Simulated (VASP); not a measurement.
# AlP: Sn into a neighbouring P vacancy

How hard is this move in AlP: Sn into a neighbouring P vacancy? Both ends are relaxed first, then a band of images between them. The start is a cell from a database of measured crystal structures.

Main program and level: VASP 6.6.1; PBE; plane waves and PAW (P, Al), in the first sound run; inputs show where later runs differ.

The database entry behind the starting cell differs from later determinations by our own check (0.1 to 0.3 % short, probably kX units), so it need not match the best structure at ambient conditions.

**1. The host crystal**

The structure is cubic, space group F-43m (No. 216). The conventional cell has a = 5.451 Å, b = 5.451 Å, c = 5.451 Å, α = 90.00°, β = 90.00°, γ = 90.00°. Nearest to P lie 4 Al at 2.36 Å. Al has 4 P at 2.36 Å nearest. Farther neighbours are not listed.

Structure file:

```cif
data_structure
_symmetry_space_group_name_H-M 'P 1'
_symmetry_Int_Tables_number 1
_cell_length_a 3.8544
_cell_length_b 3.8544
_cell_length_c 3.8544
_cell_angle_alpha 60.000
_cell_angle_beta 60.000
_cell_angle_gamma 60.000
_cell_volume 40.49
loop_
_atom_site_label
_atom_site_type_symbol
_atom_site_fract_x
_atom_site_fract_y
_atom_site_fract_z
_atom_site_occupancy
P1 P 0.75000 0.75000 0.75000 1
Al2 Al 0.00000 0.00000 0.00000 1
```

**2. Relax the host**

First cell and atoms are relaxed at a raised cutoff, so that later runs start from this functional's own cell.

INCAR

```
SYSTEM = AlP
PREC = Accurate
ENCUT = 350
EDIFF = 1E-06
NELM = 120
ISMEAR = 0
SIGMA = 0.1
LREAL = .FALSE.
ALGO = Normal
GGA = PE
NBANDS = 10
LORBIT = 11
LWAVE = .FALSE.
LCHARG = .FALSE.
KPAR = 3
IBRION = 2
NSW = 40
ISIF = 3
EDIFFG = -0.02
POTIM = 0.4
```

POSCAR

```
AlP
1.0
    0.0000000000      2.7255000000      2.7255000000
    2.7255000000      0.0000000000      2.7255000000
    2.7255000000      2.7255000000      0.0000000000
P Al
1 1
Direct
    0.7500000000      0.7500000000      0.7500000000
    0.0000000000      0.0000000000      0.0000000000
```

KPOINTS

```
Automatic mesh
0
Gamma
6 6 6
0 0 0
```

PAW data sets: P and Al (PBE family, release 64).

Run with:

```
mpirun -np 3 vasp_std
```

The program printed:

```text
[banner, memory and clock lines left out]
running    3 mpi-ranks, on    1 nodes
 distrk:  each k-point on    1 cores,    3 groups
 distr:  one band on    1 cores,    1 groups

 POSCAR found type information on POSCAR P Al
 POSCAR found :  2 types and       2 ions
 LDA part: xc-table for (Slater+PW92), standard interpolation
 POSCAR, INCAR and KPOINTS ok, starting setup
 FFT: planning ... GRIDC
 FFT: planning ... GRID_SOFT
 FFT: planning ... GRID
 WAVECAR not read
 entering main loop
       N       E                     dE             d eps       ncg     rms          rms(c)
DAV:   1     0.579750494610E+01    0.57975E+01   -0.23727E+03   328   0.425E+02
DAV:   2    -0.101210324627E+02   -0.15919E+02   -0.15443E+02   438   0.744E+01
DAV:   3    -0.107084855093E+02   -0.58745E+00   -0.58693E+00   420   0.141E+01
DAV:   4    -0.107119806829E+02   -0.34952E-02   -0.34948E-02   386   0.131E+00
DAV:   5    -0.107120323962E+02   -0.51713E-04   -0.51712E-04   416   0.151E-01    0.456E+00
DAV:   6    -0.104009155131E+02    0.31112E+00   -0.64802E-01   356   0.321E+00    0.292E+00
DAV:   7    -0.103564971643E+02    0.44418E-01   -0.22979E-01   390   0.209E+00    0.146E+00
DAV:   8    -0.103569249911E+02   -0.42783E-03   -0.15571E-02   350   0.654E-01    0.223E-01
DAV:   9    -0.103568673886E+02    0.57603E-04   -0.67693E-04   370   0.156E-01    0.923E-02
DAV:  10    -0.103570303464E+02   -0.16296E-03   -0.25290E-04   348   0.912E-02    0.126E-02
DAV:  11    -0.103570315637E+02   -0.12172E-05   -0.28878E-05   420   0.242E-02    0.116E-02
DAV:  12    -0.103570321776E+02   -0.61389E-06   -0.14157E-06   346   0.770E-03
   1 F= -.10357032E+02 E0= -.10357032E+02  d E =-.103570E+02
 curvature:   0.00 expect dE= 0.000E+00 dE for cont linesearch  0.000E+00
 trial: gam= 0.00000 g(F)=  0.381E-45 g(S)=  0.262E-01 ort = 0.000E+00 (trialstep = 0.100E+01)
 search vector abs. value=  0.262E-01
 bond charge predicted
       N       E                     dE             d eps       ncg     rms          rms(c)
DAV:   1    -0.103838204985E+02   -0.26789E-01   -0.43402E-01   334   0.319E+00    0.736E-01
DAV:   2    -0.103692583269E+02    0.14562E-01   -0.34567E-02   340   0.851E-01    0.412E-01
DAV:   3    -0.103663852019E+02    0.28731E-02   -0.10858E-02   382   0.458E-01    0.116E-01
DAV:   4    -0.103661891987E+02    0.19600E-03   -0.32892E-04   336   0.104E-01    0.949E-02
DAV:   5    -0.103660987411E+02    0.90458E-04   -0.95748E-05   360   0.484E-02    0.391E-02
DAV:   6    -0.103660976014E+02    0.11397E-05   -0.49251E-06   362   0.136E-02    0.151E-02
DAV:   7    -0.103660973677E+02    0.23364E-06   -0.11450E-06   360   0.538E-03
   2 F= -.10366097E+02 E0= -.10366097E+02  d E =-.906519E-02
 trial-energy change:   -0.009065  1 .order   -0.009465   -0.026228    0.007298
 step:   0.7696(harm=  0.7823)  dis= 0.00000  next Energy=   -10.366943 (dE=-0.991E-02)
 bond charge predicted
       N       E                     dE             d eps       ncg     rms          rms(c)
DAV:   1    -0.103678597563E+02   -0.17622E-02   -0.23325E-02   334   0.747E-01    0.171E-01
DAV:   2    -0.103670920946E+02    0.76766E-03   -0.17849E-03   352   0.194E-01    0.956E-02
DAV:   3    -0.103669415772E+02    0.15052E-03   -0.58283E-04   364   0.106E-01    0.294E-02
DAV:   4    -0.103669339576E+02    0.76196E-05   -0.17288E-05   356   0.241E-02    0.240E-02
DAV:   5    -0.103669316865E+02    0.22711E-05   -0.50767E-06   352   0.111E-02    0.933E-03
DAV:   6    -0.103669320973E+02   -0.41083E-06   -0.24962E-07   174   0.321E-03
   3 F= -.10366932E+02 E0= -.10366932E+02  d E =-.989992E-02
 curvature:  -0.39 expect dE=-0.203E-06 dE for cont linesearch -0.203E-06
 trial: gam=-0.00444 g(F)=  0.253E-45 g(S)=  0.522E-06 ort = 0.117E-03 (trialstep = 0.954E+00)
 search vector abs. value=  0.110E-09
 reached required accuracy - stopping structural energy minimisation
```

Run time: 2.4 s. Hardware: 3 MPI ranks of Intel Xeon 6975P-C (Granite Rapids), shared host; peak memory 0.35 GiB.

The logs omit lines about the potential files and the build; timing stands in the text.

Parts of OUTCAR (step 2):

```text
ion  position               nearest neighbor table
   1  0.750  0.750  0.750-   2 2.36   2 2.36   2 2.36   2 2.36
   2  0.000  0.000  0.000-   1 2.36   1 2.36   1 2.36   1 2.36

  LATTYP: Found a face centered cubic cell.
 ALAT       =     5.4510000000

 Subroutine GETGRP returns: Found 24 space group operations
 (whereof 24 operations were pure point group operations)

The static configuration has the point symmetry T_d .

 Found     16 irreducible k-points:

   k-points           NKPTS =     16   k-points in BZ     NKDIM =     16   number of bands    NBANDS=     10

   dimension x,y,z NGX =    24 NGY =   24 NGZ =   24
   dimension x,y,z NGXF=    48 NGYF=   48 NGZF=   48

   ENCUT  =  350.0 eV  25.72 Ry    5.07 a.u.   5.88  5.88  5.88*2*pi/ulx,y,z

   NELECT =       8.0000    total number of electrons

 k-points in reciprocal lattice and weights: Automatic mesh
   0.00000000  0.00000000  0.00000000       0.005
   0.16666667  0.00000000  0.00000000       0.037
   0.33333333  0.00000000  0.00000000       0.037
   0.50000000  0.00000000  0.00000000       0.019
   0.16666667  0.16666667  0.00000000       0.028
   0.33333333  0.16666667  0.00000000       0.111
   0.50000000  0.16666667  0.00000000       0.111
  -0.33333333  0.16666667  0.00000000       0.111
  -0.16666667  0.16666667  0.00000000       0.056
[...]
-0.33333333  0.33333333  0.16666667       0.111
  -0.33333333  0.50000000  0.16666667       0.056

 average (electrostatic) potential at core
       1 -82.7987       2 -75.3249

 E-fermi :   4.8469

 k-point     1 :       0.0000    0.0000    0.0000
  band No.  band energies     occupation
      1      -7.0049      2.00000
      2       4.3606      2.00000
      3       4.3606      2.00000
      4       4.3606      2.00000
      5       7.4531      0.00000
      6       8.8845      0.00000
      7       8.8845      0.00000
      8       8.8845      0.00000
      9      13.1665      0.00000
    ...

 k-point     2 :       0.1667    0.0000    0.0000
  band No.  band energies     occupation
      1      -6.7105      2.00000
      2       2.5068      2.00000
      3       4.1235      2.00000
      4       4.1235      2.00000
      5       7.8649      0.00000
      6       9.3111      0.00000
      7       9.3111      0.00000
      8       9.8906      0.00000
      9      12.5397      0.00000
    ...

 k-point     3 :       0.3333    0.0000    0.0000
  band No.  band energies     occupation
      1      -5.9472      2.00000
      2       0.0952      2.00000
      3       3.7587      2.00000
      4       3.7587      2.00000
      5       7.3170      0.00000
      6       9.3851      0.00000
      7       9.3851      0.00000
      8      12.1608      0.00000
      9      13.4369      0.00000
    ...

  Total        0.0030022      0.0030022      0.0030022      0.0000000      0.0000000      0.0000000
  in kB        0.1152995      0.1152995      0.1152995      0.0000000      0.0000000      0.0000000
  external PRESSURE =       0.1152995 kB  Pullay stress =       0.0000000 kB

  energy-cutoff  :      350.00
  volume of cell :       41.72
      direct lattice vectors                 reciprocal lattice vectors
     0.000000000  2.752745529  2.752745529    -0.181636840  0.181636840  0.181636840
     2.752745529 -0.000000000  2.752745529     0.181636840 -0.181636840  0.181636840
     2.752745529  2.752745529  0.000000000     0.181636840  0.181636840 -0.181636840

 POSITION                                       TOTAL-FORCE (eV/Angst)
 -----------------------------------------------------------------------------------
      4.12912      4.12912      4.12912         0.000000      0.000000      0.000000
      0.00000      0.00000      0.00000        -0.000000     -0.000000     -0.000000
 -----------------------------------------------------------------------------------
    total drift:                                0.000002      0.000002      0.000002

  FREE ENERGIE OF THE ION-ELECTRON SYSTEM (eV)
  ---------------------------------------------------
  free  energy   TOTEN  =       -10.3669320973 eV

  energy  without entropy=      -10.3669320973  energy(sigma->0) =      -10.36693210

 reached required accuracy - stopping structural energy minimisation

 total charge
# of ion       s       p       d       tot
------------------------------------------
    1        1.009   1.583   0.000   2.593
    2        0.394   0.378   0.000   0.771
--------------------------------------------------
tot          1.403   1.961   0.000   3.364

[... 3 further parts left out ...]
```

CONTCAR:

```
AlP
   1.00000000000000
     0.0000000000000000    2.7527455292275502    2.7527455292275502
     2.7527455292275502   -0.0000000000000000    2.7527455292275502
     2.7527455292275502    2.7527455292275502    0.0000000000000000
  P               Al
     1     1
Direct
     0.7500000000000000    0.7500000000000000    0.7500000000000000
     0.0000000000000000    0.0000000000000000    0.0000000000000000
```

The gap is read on the k-mesh alone, so it is an upper bound where the band edges lie off the mesh. The run keeps the 24 symmetry operations of its start, so it cannot find a distortion of lower symmetry.

The steps of the relaxation:

```
step  energy less that of the first step (eV)  largest force (eV/Å)  pressure (GPa)  volume (Å³)
   1                                   0.0000                0.0000            2.66        40.49
   2                                  -0.0091                0.0000           -0.71        42.09
   3                                  -0.0099                0.0000            0.01        41.72
```

```
conventional cell, symmetrised  before  after  change
                         a (Å)   5.451  5.505  +1.0 %
                         b (Å)   5.451  5.505  +1.0 %
                         c (Å)   5.451  5.505  +1.0 %
              volume (Å³/atom)   20.25  20.86  +3.0 %
```

The relaxed structure:

```xyz
2
Lattice="0.0000 2.7527 2.7527 2.7527 0.0000 2.7527 2.7527 2.7527 0.0000" Properties=species:S:1:pos:R:3 pbc="T T T"
P     4.1291    4.1291    4.1291
Al    0.0000    0.0000    0.0000
```

Numbers from this step:

- electronic cycles: 25
- electrons: 8
- free energy (TOTEN): -10.37 eV
- Fermi energy: 4.847 eV
- labelled metallic, from the levels on this mesh: no
- gap on the k-mesh: 1.625 eV
- least direct gap on the k-mesh: 3.093 eV

The run ended after 3 ionic steps, 0.010 eV below its first step, once forces and stress met EDIFFG = -0.02.

(Continued in part 2 of 4.)

[Lines on the potential files, build, host, timing and source positions are cut from VASP's logs without a mark.]

[Logs are printed without paths, hosts, clocks, repeated set-up lines and the standing remarks that a program may print on its own settings, such as how far it seeks lower states.]

[Hosts, paths, dates, database ids (printed as entryN), source tags and the programs' standing remarks are cut or masked in the printed files.]

[Runs that stopped without an error message from VASP are left out.]
